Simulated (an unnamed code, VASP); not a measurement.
**Cross-check of SrTiO3 (Tausonite) between VASP and the unnamed code**

One calculation is typed for both programs; each brings its own data sets. How far apart do they land? The cell is taken from a series of runs on this material, whose earlier steps may have relaxed, scaled, displaced or heated it; both programs get it as it stands.

Program: the unnamed code. Level of theory: plane waves, with VASP 6.6.1 beside it; LDA, DFT+U, PBEsol, DFT+U and PBE, DFT+U. Results are calculated unless marked as measured.

### Step 1. The structure

The structure is cubic, space group Pm-3m (No. 221). Conventional cell: a = 3.865 Å, b = 3.865 Å, c = 3.865 Å, α = 90.00°, β = 90.00°, γ = 90.00°. Sr has 12 O at 2.73 Å nearest. Nearest to Ti lie 6 O at 1.93 Å. Nearest to O lie 2 Ti at 1.93 Å and 4 Sr at 2.73 Å. Farther neighbours and most contacts between anions are not listed.

### Step 2. VASP: dielectric response, LDA, DFT+U

The response to a field tests empty states and converges slowly with the mesh.

Lines of VASP's logs that name or quote its potential files are left out.

INCAR

```
SYSTEM = SrTiO3
PREC = Accurate
ENCUT = 520
EDIFF = 1E-08
NELM = 200
ISMEAR = 0
SIGMA = 0.01
LREAL = .FALSE.
ALGO = Normal
GGA = CA
NBANDS = 26
LDAU = .TRUE.
LDAUTYPE = 2
LDAUL = -1 2 -1
LDAUU = 0 4 0
LDAUJ = 0 0 0
LDAUPRINT = 1
LASPH = .TRUE.
LMAXMIX = 4
LORBIT = 11
LWAVE = .FALSE.
LCHARG = .FALSE.
ISIF = 2
LEPSILON = .TRUE.
GGA_COMPAT = .FALSE.
EFERMI = MIDGAP
KPAR = 2
```

POSCAR

```
SrTiO3
1.0
    3.8648194073      0.0000000000      0.0000000000
    0.0000000000      3.8648194073      0.0000000000
    0.0000000000      0.0000000000      3.8648194073
Sr Ti O
1 1 3
Direct
    0.5000000000      0.5000000000      0.5000000000
    0.0000000000      0.0000000000      0.0000000000
    0.5000000000      0.0000000000      0.0000000000
    0.0000000000      0.5000000000      0.0000000000
    0.0000000000      0.0000000000      0.5000000000
```

KPOINTS

```
Automatic mesh
0
Gamma
6 6 6
0 0 0
```

The projector-augmented-wave data sets are Sr_sv, Ti_sv and O (LDA family, release 64).

The run is started by

```console
> mpirun -np 2 vasp_std
```

Numbers of over 12 decimals in the logs are rounded to 6 here.

What it wrote:

```text
[banner, memory and clock lines left out]
running    2 mpi-ranks, on    1 nodes
 distrk:  each k-point on    1 cores,    2 groups
 distr:  one band on    1 cores,    1 groups

 POSCAR found type information on POSCAR SrTiO
 POSCAR found :  3 types and       5 ions
 LDA part: xc-table for (Slater(with rela. corr.)+CA(PZ))
 , standard interpolation
 POSCAR, INCAR and KPOINTS ok, starting setup
 FFT: planning ... GRIDC
 FFT: planning ... GRID_SOFT
 FFT: planning ... GRID
 WAVECAR not read
 entering main loop
       N       E                     dE             d eps       ncg     rms          rms(c)
DAV:   1     0.427961301587E+03    0.42796E+03   -0.20987E+04  1040   0.167E+03
DAV:   2    -0.107907920990E+02   -0.43875E+03   -0.42631E+03  1222   0.466E+02
DAV:   3    -0.501485353055E+02   -0.39358E+02   -0.39171E+02  1248   0.140E+02
DAV:   4    -0.521551833465E+02   -0.20066E+01   -0.20030E+01  1752   0.276E+01
DAV:   5    -0.521950399843E+02   -0.39857E-01   -0.39836E-01  1430   0.319E+00    0.282E+01
DAV:   6    -0.412634152595E+02    0.10932E+02   -0.57373E+01  1502   0.712E+01    0.176E+01
DAV:   7    -0.414012569734E+02   -0.13784E+00   -0.59868E+00  1368   0.158E+01    0.109E+01
DAV:   8    -0.413992664971E+02    0.19905E-02   -0.15170E+00  1310   0.108E+01    0.274E+00
DAV:   9    -0.413545563552E+02    0.44710E-01   -0.21134E-01  1352   0.439E+00    0.929E-01
DAV:  10    -0.413542998886E+02    0.25647E-03   -0.14414E-01  1392   0.291E+00    0.541E-01
DAV:  11    -0.413501909793E+02    0.41089E-02   -0.27631E-02  1170   0.109E+00    0.150E-01
DAV:  12    -0.413501224146E+02    0.68565E-04   -0.13436E-03  1382   0.349E-01    0.659E-02
DAV:  13    -0.413501415303E+02   -0.19116E-04   -0.14890E-04  1434   0.978E-02    0.250E-02
DAV:  14    -0.413501455788E+02   -0.40485E-05   -0.25012E-05  1428   0.394E-02    0.593E-03
DAV:  15    -0.413501455611E+02    0.17679E-07   -0.25699E-06  1650   0.129E-02    0.354E-03
DAV:  16    -0.413501455566E+02    0.45188E-08   -0.94203E-07  1376   0.106E-02    0.243E-03
DAV:  17    -0.413501454925E+02    0.64140E-07   -0.18084E-07  1326   0.517E-03    0.647E-04
DAV:  18    -0.413501454901E+02    0.23501E-08   -0.10344E-08   986   0.110E-03
   1 F= -.41350145E+02 E0= -.41350145E+02  d E =0.000000E+00
 Linear response reoptimize wavefunctions to high precision
DAV:   1    -0.413501454900E+02    0.82309E-10   -0.36340E-09   992   0.491E-04
DAV:   2    -0.413501454901E+02   -0.11369E-09   -0.68960E-10   690   0.211E-04
DAV:   3    -0.413501454901E+02    0.52751E-10   -0.20211E-10   652   0.962E-05
 Linear response G [H, r] |phi>, progress :
  Direction:   1
       N       E                     dE             d eps       ncg     rms
RMM:   1    -0.154831499087E+03   -0.15483E+03   -0.16933E+03  1481   0.657E+02
RMM:   2    -0.134143100929E+03    0.20688E+02   -0.91086E+01  1858   0.593E+01
RMM:   3    -0.136685834266E+03   -0.25427E+01   -0.23759E+01  2321   0.184E+01
RMM:   4    -0.137422052972E+03   -0.73622E+00   -0.66341E+00  2478   0.823E+00
RMM:   5    -0.137654228495E+03   -0.23218E+00   -0.22755E+00  2564   0.439E+00
RMM:   6    -0.137754368678E+03   -0.10014E+00   -0.11245E+00  2554   0.253E+00
RMM:   7    -0.137791974992E+03   -0.37606E-01   -0.46367E-01  2612   0.158E+00
RMM:   8    -0.137811421402E+03   -0.19446E-01   -0.27191E-01  2623   0.100E+00
RMM:   9    -0.137817054975E+03   -0.56336E-02   -0.94261E-02  2594   0.684E-01
RMM:  10    -0.137823601536E+03   -0.65466E-02   -0.69182E-02  2540   0.481E-01
RMM:  11    -0.137827785166E+03   -0.41836E-02   -0.52290E-02  2484   0.349E-01
RMM:  12    -0.137831009983E+03   -0.32248E-02   -0.31737E-02  2459   0.256E-01
RMM:  13    -0.137832535513E+03   -0.15255E-02   -0.66537E-03  2439   0.197E-01
RMM:  14    -0.137833620485E+03   -0.10850E-02   -0.23544E-02  2430   0.154E-01
[...]
RMM:  21    -0.137835777937E+03   -0.13272E-03   -0.33909E-03  2402   0.532E-02
RMM:  22    -0.137835874473E+03   -0.96536E-04   -0.42471E-03  2404   0.494E-02
RMM:  23    -0.137835906449E+03   -0.31976E-04   -0.14325E-03  2388   0.463E-02
RMM:  24    -0.137835932898E+03   -0.26449E-04   -0.30784E-03  2404   0.437E-02
RMM:  25    -0.137836012233E+03   -0.79335E-04    0.36984E-04  2378   0.416E-02
RMM:  26    -0.137836064706E+03   -0.52473E-04   -0.28192E-03  2378   0.399E-02
RMM:  27    -0.137836018758E+03    0.45948E-04    0.15087E-04  2366   0.384E-02
RMM:  28    -0.137836156597E+03   -0.13784E-03   -0.36856E-03  2384   0.372E-02
[...]
RMM:   4    -0.769161796314E+00   -0.14310E-01   -0.32816E-02  3966   0.106E+00    0.254E-01
RMM:   5    -0.776382511852E+00   -0.72207E-02   -0.14858E-02  4441   0.461E-01    0.624E-02
RMM:   6    -0.777299859035E+00   -0.91735E-03   -0.38839E-03  4710   0.219E-01    0.552E-02
RMM:   7    -0.778034069463E+00   -0.73421E-03   -0.21394E-03  4608   0.122E-01    0.442E-02
RMM:   8    -0.778794476727E+00   -0.76041E-03   -0.62558E-04  4434   0.837E-02    0.146E-02
RMM:   9    -0.778666819299E+00    0.12766E-03   -0.43762E-04  4580   0.535E-02    0.589E-03
RMM:  10    -0.778728770370E+00   -0.61951E-04   -0.24505E-04  4811   0.339E-02    0.411E-03
RMM:  11    -0.778783294973E+00   -0.54525E-04   -0.12911E-04  4667   0.249E-02    0.201E-03
RMM:  12    -0.778778824666E+00    0.44703E-05   -0.91865E-05  4604   0.183E-02    0.406E-03
RMM:  13    -0.778801655802E+00   -0.22831E-04   -0.60249E-05  4725   0.139E-02    0.343E-03
RMM:  14    -0.778800790474E+00    0.86533E-06   -0.50397E-05  4831   0.108E-02    0.481E-03
RMM:  15    -0.778794631987E+00    0.61585E-05   -0.35432E-05  4694   0.887E-03    0.631E-03
RMM:  16    -0.778799022979E+00   -0.43910E-05   -0.40623E-05  4687   0.738E-03    0.654E-03
RMM:  17    -0.778791967603E+00    0.70554E-05   -0.33895E-05  4569   0.660E-03    0.796E-03
RMM:  18    -0.778791897525E+00    0.70078E-07   -0.35336E-05  4796   0.564E-03    0.865E-03
RMM:  19    -0.778797259874E+00   -0.53623E-05   -0.26458E-05  4738   0.484E-03    0.837E-03
RMM:  20    -0.778802579733E+00   -0.53199E-05   -0.25634E-05  4725   0.429E-03    0.808E-03
 change of polarisation eV/A/(eV/A) component  1 :     1.495    -0.202    -0.177
 dielectric tensor                  component  1 :     5.685    -0.634    -0.556
 Linear response to external field, progress :
  Direction:   2
       N       E                     dE             d eps       ncg     rms          rms(c)
RMM:   1    -0.713902932277E+00   -0.71390E+00   -0.22390E+00  3518   0.900E+00
RMM:   2    -0.766203862739E+00   -0.52301E-01   -0.14169E-01  4045   0.177E+00    0.142E+00
RMM:   3    -0.754853451523E+00    0.11350E-01   -0.70378E-02  3944   0.130E+00    0.866E-01
RMM:   4    -0.769161903019E+00   -0.14308E-01   -0.32821E-02  3968   0.106E+00    0.253E-01
RMM:   5    -0.776413750908E+00   -0.72518E-02   -0.15099E-02  4438   0.461E-01    0.623E-02
RMM:   6    -0.777319325969E+00   -0.90558E-03   -0.38579E-03  4719   0.217E-01    0.552E-02
RMM:   7    -0.778100333508E+00   -0.78101E-03   -0.20753E-03  4595   0.122E-01    0.431E-02
RMM:   8    -0.778781920488E+00   -0.68159E-03   -0.66226E-04  4441   0.813E-02    0.122E-02
RMM:   9    -0.778690498718E+00    0.91422E-04   -0.35648E-04  4600   0.512E-02    0.622E-03
RMM:  10    -0.778745537903E+00   -0.55039E-04   -0.27064E-04  4821   0.326E-02    0.377E-03
RMM:  11    -0.778801669787E+00   -0.56132E-04   -0.10951E-04  4647   0.239E-02    0.165E-03
RMM:  12    -0.778789829153E+00    0.11841E-04   -0.88801E-05  4653   0.176E-02    0.401E-03
RMM:  13    -0.778801730831E+00   -0.11902E-04   -0.44286E-05  4845   0.134E-02    0.445E-03
RMM:  14    -0.778794327259E+00    0.74036E-05   -0.41640E-05  4724   0.105E-02    0.663E-03
[...]
RMM:  43    -0.778889926871E+00   -0.10445E-06   -0.37384E-06  3537   0.243E-03    0.115E-04
RMM:  44    -0.778889981480E+00   -0.54609E-07   -0.52683E-06  3520   0.242E-03    0.125E-04
RMM:  45    -0.778890049790E+00   -0.68311E-07   -0.37919E-06  3519   0.241E-03    0.136E-04
RMM:  46    -0.778890095904E+00   -0.46114E-07   -0.53216E-06  3508   0.240E-03    0.143E-04
RMM:  47    -0.778890135736E+00   -0.39832E-07   -0.32548E-06  3506   0.239E-03    0.156E-04
RMM:  48    -0.778890097756E+00    0.37979E-07   -0.37656E-06  3509   0.238E-03    0.167E-04
RMM:  49    -0.778890144208E+00   -0.46452E-07   -0.32611E-06  3505   0.237E-03    0.178E-04
RMM:  50    -0.778890234480E+00   -0.90272E-07   -0.45553E-06  3497   0.236E-03    0.178E-04
 change of polarisation eV/A/(eV/A) component  2 :    -0.202     1.495    -0.177
 dielectric tensor                  component  2 :    -0.634     5.686    -0.556
 Linear response to external field, progress :
  Direction:   3
       N       E                     dE             d eps       ncg     rms          rms(c)
RMM:   1    -0.713513266256E+00   -0.71351E+00   -0.22351E+00  3504   0.897E+00
RMM:   2    -0.766122666275E+00   -0.52609E-01   -0.14092E-01  4021   0.175E+00    0.142E+00
RMM:   3    -0.754830571993E+00    0.11292E-01   -0.70704E-02  3921   0.130E+00    0.867E-01
RMM:   4    -0.769151059079E+00   -0.14320E-01   -0.33189E-02  3939   0.106E+00    0.254E-01
RMM:   5    -0.776394200954E+00   -0.72431E-02   -0.14599E-02  4418   0.457E-01    0.621E-02
RMM:   6    -0.777324581687E+00   -0.93038E-03   -0.38273E-03  4681   0.215E-01    0.548E-02
RMM:   7    -0.778053564791E+00   -0.72898E-03   -0.21093E-03  4588   0.119E-01    0.429E-02
RMM:   8    -0.778791613812E+00   -0.73805E-03   -0.67336E-04  4428   0.809E-02    0.127E-02
RMM:   9    -0.778677703903E+00    0.11391E-03   -0.39507E-04  4577   0.515E-02    0.600E-03
RMM:  10    -0.778738436829E+00   -0.60733E-04   -0.23208E-04  4823   0.326E-02    0.419E-03
RMM:  11    -0.778800756981E+00   -0.62320E-04   -0.14663E-04  4666   0.242E-02    0.171E-03
RMM:  12    -0.778790161440E+00    0.10596E-04   -0.10529E-04  4651   0.177E-02    0.390E-03
RMM:  13    -0.778815061395E+00   -0.24900E-04   -0.68886E-05  4589   0.137E-02    0.300E-03
RMM:  14    -0.778821678866E+00   -0.66175E-05   -0.61307E-05  4981   0.105E-02    0.373E-03
[...]
RMM:  24    -0.778893933860E+00    0.56125E-06   -0.16265E-05  4069   0.327E-03    0.129E-03
RMM:  25    -0.778889255200E+00    0.46787E-05   -0.14970E-05  4788   0.327E-03    0.639E-04
RMM:  26    -0.778890204455E+00   -0.94926E-06   -0.15424E-05  4661   0.311E-03    0.471E-04
RMM:  27    -0.778889584794E+00    0.61966E-06   -0.12533E-05  4856   0.306E-03    0.194E-04
RMM:  28    -0.778890365524E+00   -0.78073E-06   -0.12094E-05  4331   0.294E-03    0.152E-04
RMM:  29    -0.778890805910E+00   -0.44039E-06   -0.11446E-05  4126   0.288E-03    0.133E-04
RMM:  30    -0.778891334029E+00   -0.52812E-06   -0.11379E-05  4090   0.282E-03    0.120E-04
RMM:  31    -0.778891627116E+00   -0.29309E-06   -0.10623E-05  3728   0.277E-03    0.141E-04
 change of polarisation eV/A/(eV/A) component  3 :    -0.135    -0.244     1.495
 dielectric tensor                  component  3 :    -0.425    -0.765     5.686
 Born effective charges drift removed
```

Hardware: 2 MPI ranks of Intel Xeon 6975P-C (Granite Rapids), shared host.

Parts of OUTCAR (step 2):

```text
ion  position               nearest neighbor table
   1  0.500  0.500  0.500-   3 2.73   4 2.73   5 2.73   3 2.73   4 2.73   3 2.73   5 2.73   3 2.73
                             4 2.73   5 2.73   4 2.73   5 2.73   2 3.35   2 3.35   2 3.35   2 3.35
   2  0.000  0.000  0.000-   3 1.93   4 1.93   5 1.93   5 1.93   4 1.93   3 1.93   1 3.35   1 3.35
                             1 3.35   1 3.35   1 3.35   1 3.35   1 3.35   1 3.35
   3  0.500  0.000  0.000-   2 1.93   2 1.93   1 2.73   1 2.73   1 2.73   1 2.73
   4  0.000  0.500  0.000-   2 1.93   2 1.93   1 2.73   1 2.73   1 2.73   1 2.73
   5  0.000  0.000  0.500-   2 1.93   2 1.93   1 2.73   1 2.73   1 2.73   1 2.73

  LATTYP: Found a simple cubic cell.
 ALAT       =     3.8648194073

 Subroutine GETGRP returns: Found 48 space group operations
 (whereof 48 operations were pure point group operations)

The static configuration has the point symmetry O_h .

 Found     20 irreducible k-points:

   k-points           NKPTS =     20   k-points in BZ     NKDIM =     20   number of bands    NBANDS=     26

   dimension x,y,z NGX =    30 NGY =   30 NGZ =   30
   dimension x,y,z NGXF=    60 NGYF=   60 NGZF=   60

   ENCUT  =  520.0 eV  38.22 Ry    6.18 a.u.   7.19  7.19  7.19*2*pi/ulx,y,z

   NELECT =      40.0000    total number of electrons

 k-points in reciprocal lattice and weights: Automatic mesh
   0.00000000  0.00000000  0.00000000       0.005
   0.16666667  0.00000000  0.00000000       0.028
   0.33333333  0.00000000  0.00000000       0.028
   0.50000000  0.00000000  0.00000000       0.014
   0.16666667  0.16666667  0.00000000       0.056
   0.33333333  0.16666667  0.00000000       0.111
   0.50000000  0.16666667  0.00000000       0.056
   0.33333333  0.33333333  0.00000000       0.056
   0.50000000  0.33333333  0.00000000       0.056
[...]
0.50000000  0.50000000  0.33333333       0.028
   0.50000000  0.50000000  0.50000000       0.005

atom =   2  type =  2  l = 2

 onsite density matrix

spin component  1

  0.1090 -0.0000 -0.0000  0.0000  0.0000
 -0.0000  0.1090 -0.0000  0.0000 -0.0000
 -0.0000 -0.0000  0.2647 -0.0000  0.0000
  0.0000  0.0000 -0.0000  0.1090  0.0000
  0.0000 -0.0000  0.0000  0.0000  0.2647

spin component  2

 occupancies and eigenvectors

  o =  0.1090  v =  0.0000 -0.7396  0.0000  0.6731 -0.0000  0.0000  0.0000  0.0000  0.0000  0.0000      0.0000  0.0000  0.0000  0.0000  0.0000  0.0000  0.0000  0.0000  0.0000  0.0000
  o =  0.1090  v =  0.0000  0.0000  0.0000  0.0000  0.0000  0.0000 -0.7396  0.0000  0.6731 -0.0000      0.0000  0.0000  0.0000  0.0000  0.0000  0.0000  0.0000  0.0000  0.0000  0.0000
  o =  0.1090  v =  0.0000 -0.6731  0.0000 -0.7396  0.0000  0.0000  0.0000  0.0000  0.0000  0.0000      0.0000  0.0000  0.0000  0.0000  0.0000  0.0000  0.0000  0.0000  0.0000  0.0000
  o =  0.1090  v =  0.0000  0.0000  0.0000  0.0000  0.0000  0.0000 -0.6731  0.0000 -0.7396  0.0000      0.0000  0.0000  0.0000  0.0000  0.0000  0.0000  0.0000  0.0000  0.0000  0.0000
  o =  0.1090  v =  1.0000  0.0000  0.0000  0.0000  0.0000  0.0000  0.0000  0.0000  0.0000  0.0000      0.0000  0.0000  0.0000  0.0000  0.0000  0.0000  0.0000  0.0000  0.0000  0.0000
  o =  0.1090  v =  0.0000  0.0000  0.0000  0.0000  0.0000  1.0000  0.0000  0.0000  0.0000  0.0000      0.0000  0.0000  0.0000  0.0000  0.0000  0.0000  0.0000  0.0000  0.0000  0.0000
  o =  0.2647  v =  0.0000  0.0000  0.0000  0.0000  0.0000  0.0000 -0.0000  0.0125 -0.0000 -0.9999      0.0000  0.0000  0.0000  0.0000  0.0000  0.0000  0.0000  0.0000  0.0000  0.0000
  o =  0.2647  v =  0.0000 -0.0000  0.0125 -0.0000 -0.9999  0.0000  0.0000  0.0000  0.0000  0.0000      0.0000  0.0000  0.0000  0.0000  0.0000  0.0000  0.0000  0.0000  0.0000  0.0000
  o =  0.2647  v =  0.0000  0.0000  0.0000  0.0000  0.0000  0.0000  0.0000  0.9999 -0.0000  0.0125      0.0000  0.0000  0.0000  0.0000  0.0000  0.0000  0.0000  0.0000  0.0000  0.0000
  o =  0.2647  v =  0.0000  0.0000  0.9999 -0.0000  0.0125  0.0000  0.0000  0.0000  0.0000  0.0000      0.0000  0.0000  0.0000  0.0000  0.0000  0.0000  0.0000  0.0000  0.0000  0.0000

 average (electrostatic) potential at core
       1 -33.8720       2 -77.0866       3 -70.2254       4 -70.2254       5 -70.2254

  Total        1.3447677      1.3447677      1.3447677     -0.0000000     -0.0000000     -0.0000000
  in kB       37.3224584     37.3224584     37.3224584     -0.0000000     -0.0000000     -0.0000000
  external PRESSURE =      37.3224584 kB  Pullay stress =       0.0000000 kB

  energy-cutoff  :      520.00
  volume of cell :       57.73
      direct lattice vectors                 reciprocal lattice vectors
     3.864819407  0.000000000  0.000000000     0.258744302  0.000000000  0.000000000
     0.000000000  3.864819407  0.000000000     0.000000000  0.258744302  0.000000000
     0.000000000  0.000000000  3.864819407     0.000000000  0.000000000  0.258744302

 POSITION                                       TOTAL-FORCE (eV/Angst)
 -----------------------------------------------------------------------------------
      1.93241      1.93241      1.93241         0.000000      0.000000      0.000000
      0.00000      0.00000      0.00000         0.000000      0.000000      0.000000
      1.93241      0.00000      0.00000         0.000000      0.000000      0.000000
      0.00000      1.93241      0.00000         0.000000      0.000000      0.000000
      0.00000      0.00000      1.93241         0.000000      0.000000      0.000000
 -----------------------------------------------------------------------------------
    total drift:                                0.000000     -0.000000      0.000000

 MACROSCOPIC STATIC DIELECTRIC TENSOR (including local field effects in DFT)
 ------------------------------------------------------
           5.685824     0.000000    -0.000000
           0.000000     5.685824     0.000000
           0.000000     0.000000     5.685824
 ------------------------------------------------------

 PIEZOELECTRIC TENSOR (including local field effects)  for field in x, y, z        (C/m^2)
          XX          YY          ZZ          XY          YZ          ZX
  --------------------------------------------------------------------------------
  x     0.00000     0.00000     0.00000     0.00000     0.00000     0.00000
  y     0.00000     0.00000     0.00000     0.00000     0.00000     0.00000
  z     0.00000     0.00000     0.00000     0.00000     0.00000     0.00000

 BORN EFFECTIVE CHARGES (including local field effects) (in |e|, cummulative output)
 ---------------------------------------------------------------------------------
 ion    1
    1     2.56594     0.00000    -0.00000
    2     0.00000     2.56594    -0.00000
    3     0.00000    -0.00000     2.56594
 ion    2
    1     6.62582     0.00000     0.00000
    2     0.00000     6.62582     0.00000
    3     0.00000    -0.00000     6.62582
 ion    3
    1    -5.25319    -0.00000    -0.00000
    2    -0.00000    -1.96928    -0.00000
    3     0.00000    -0.00000    -1.96928
 ion    4
    1    -1.96928     0.00000    -0.00000
    2    -0.00000    -5.25319    -0.00000
    3     0.00000     0.00000    -1.96928
 ion    5
    1    -1.96928    -0.00000     0.00000
    2    -0.00000    -1.96928     0.00000
    3     0.00000    -0.00000    -5.25319
```

(Part 1 of 3 ends here.)

[Lines on the potential files, build, host, timing and source positions are cut from VASP's logs without a mark.]

[Logs are printed without paths, hosts, clocks, repeated set-up lines and the standing remarks that a program may print on its own settings, such as how far it seeks lower states.]

[Hosts, paths, dates, database ids (printed as entryN), source tags and the programs' standing remarks are cut or masked in the printed files.]

[VASP runs that did not converge can be left out without a line of their own.]
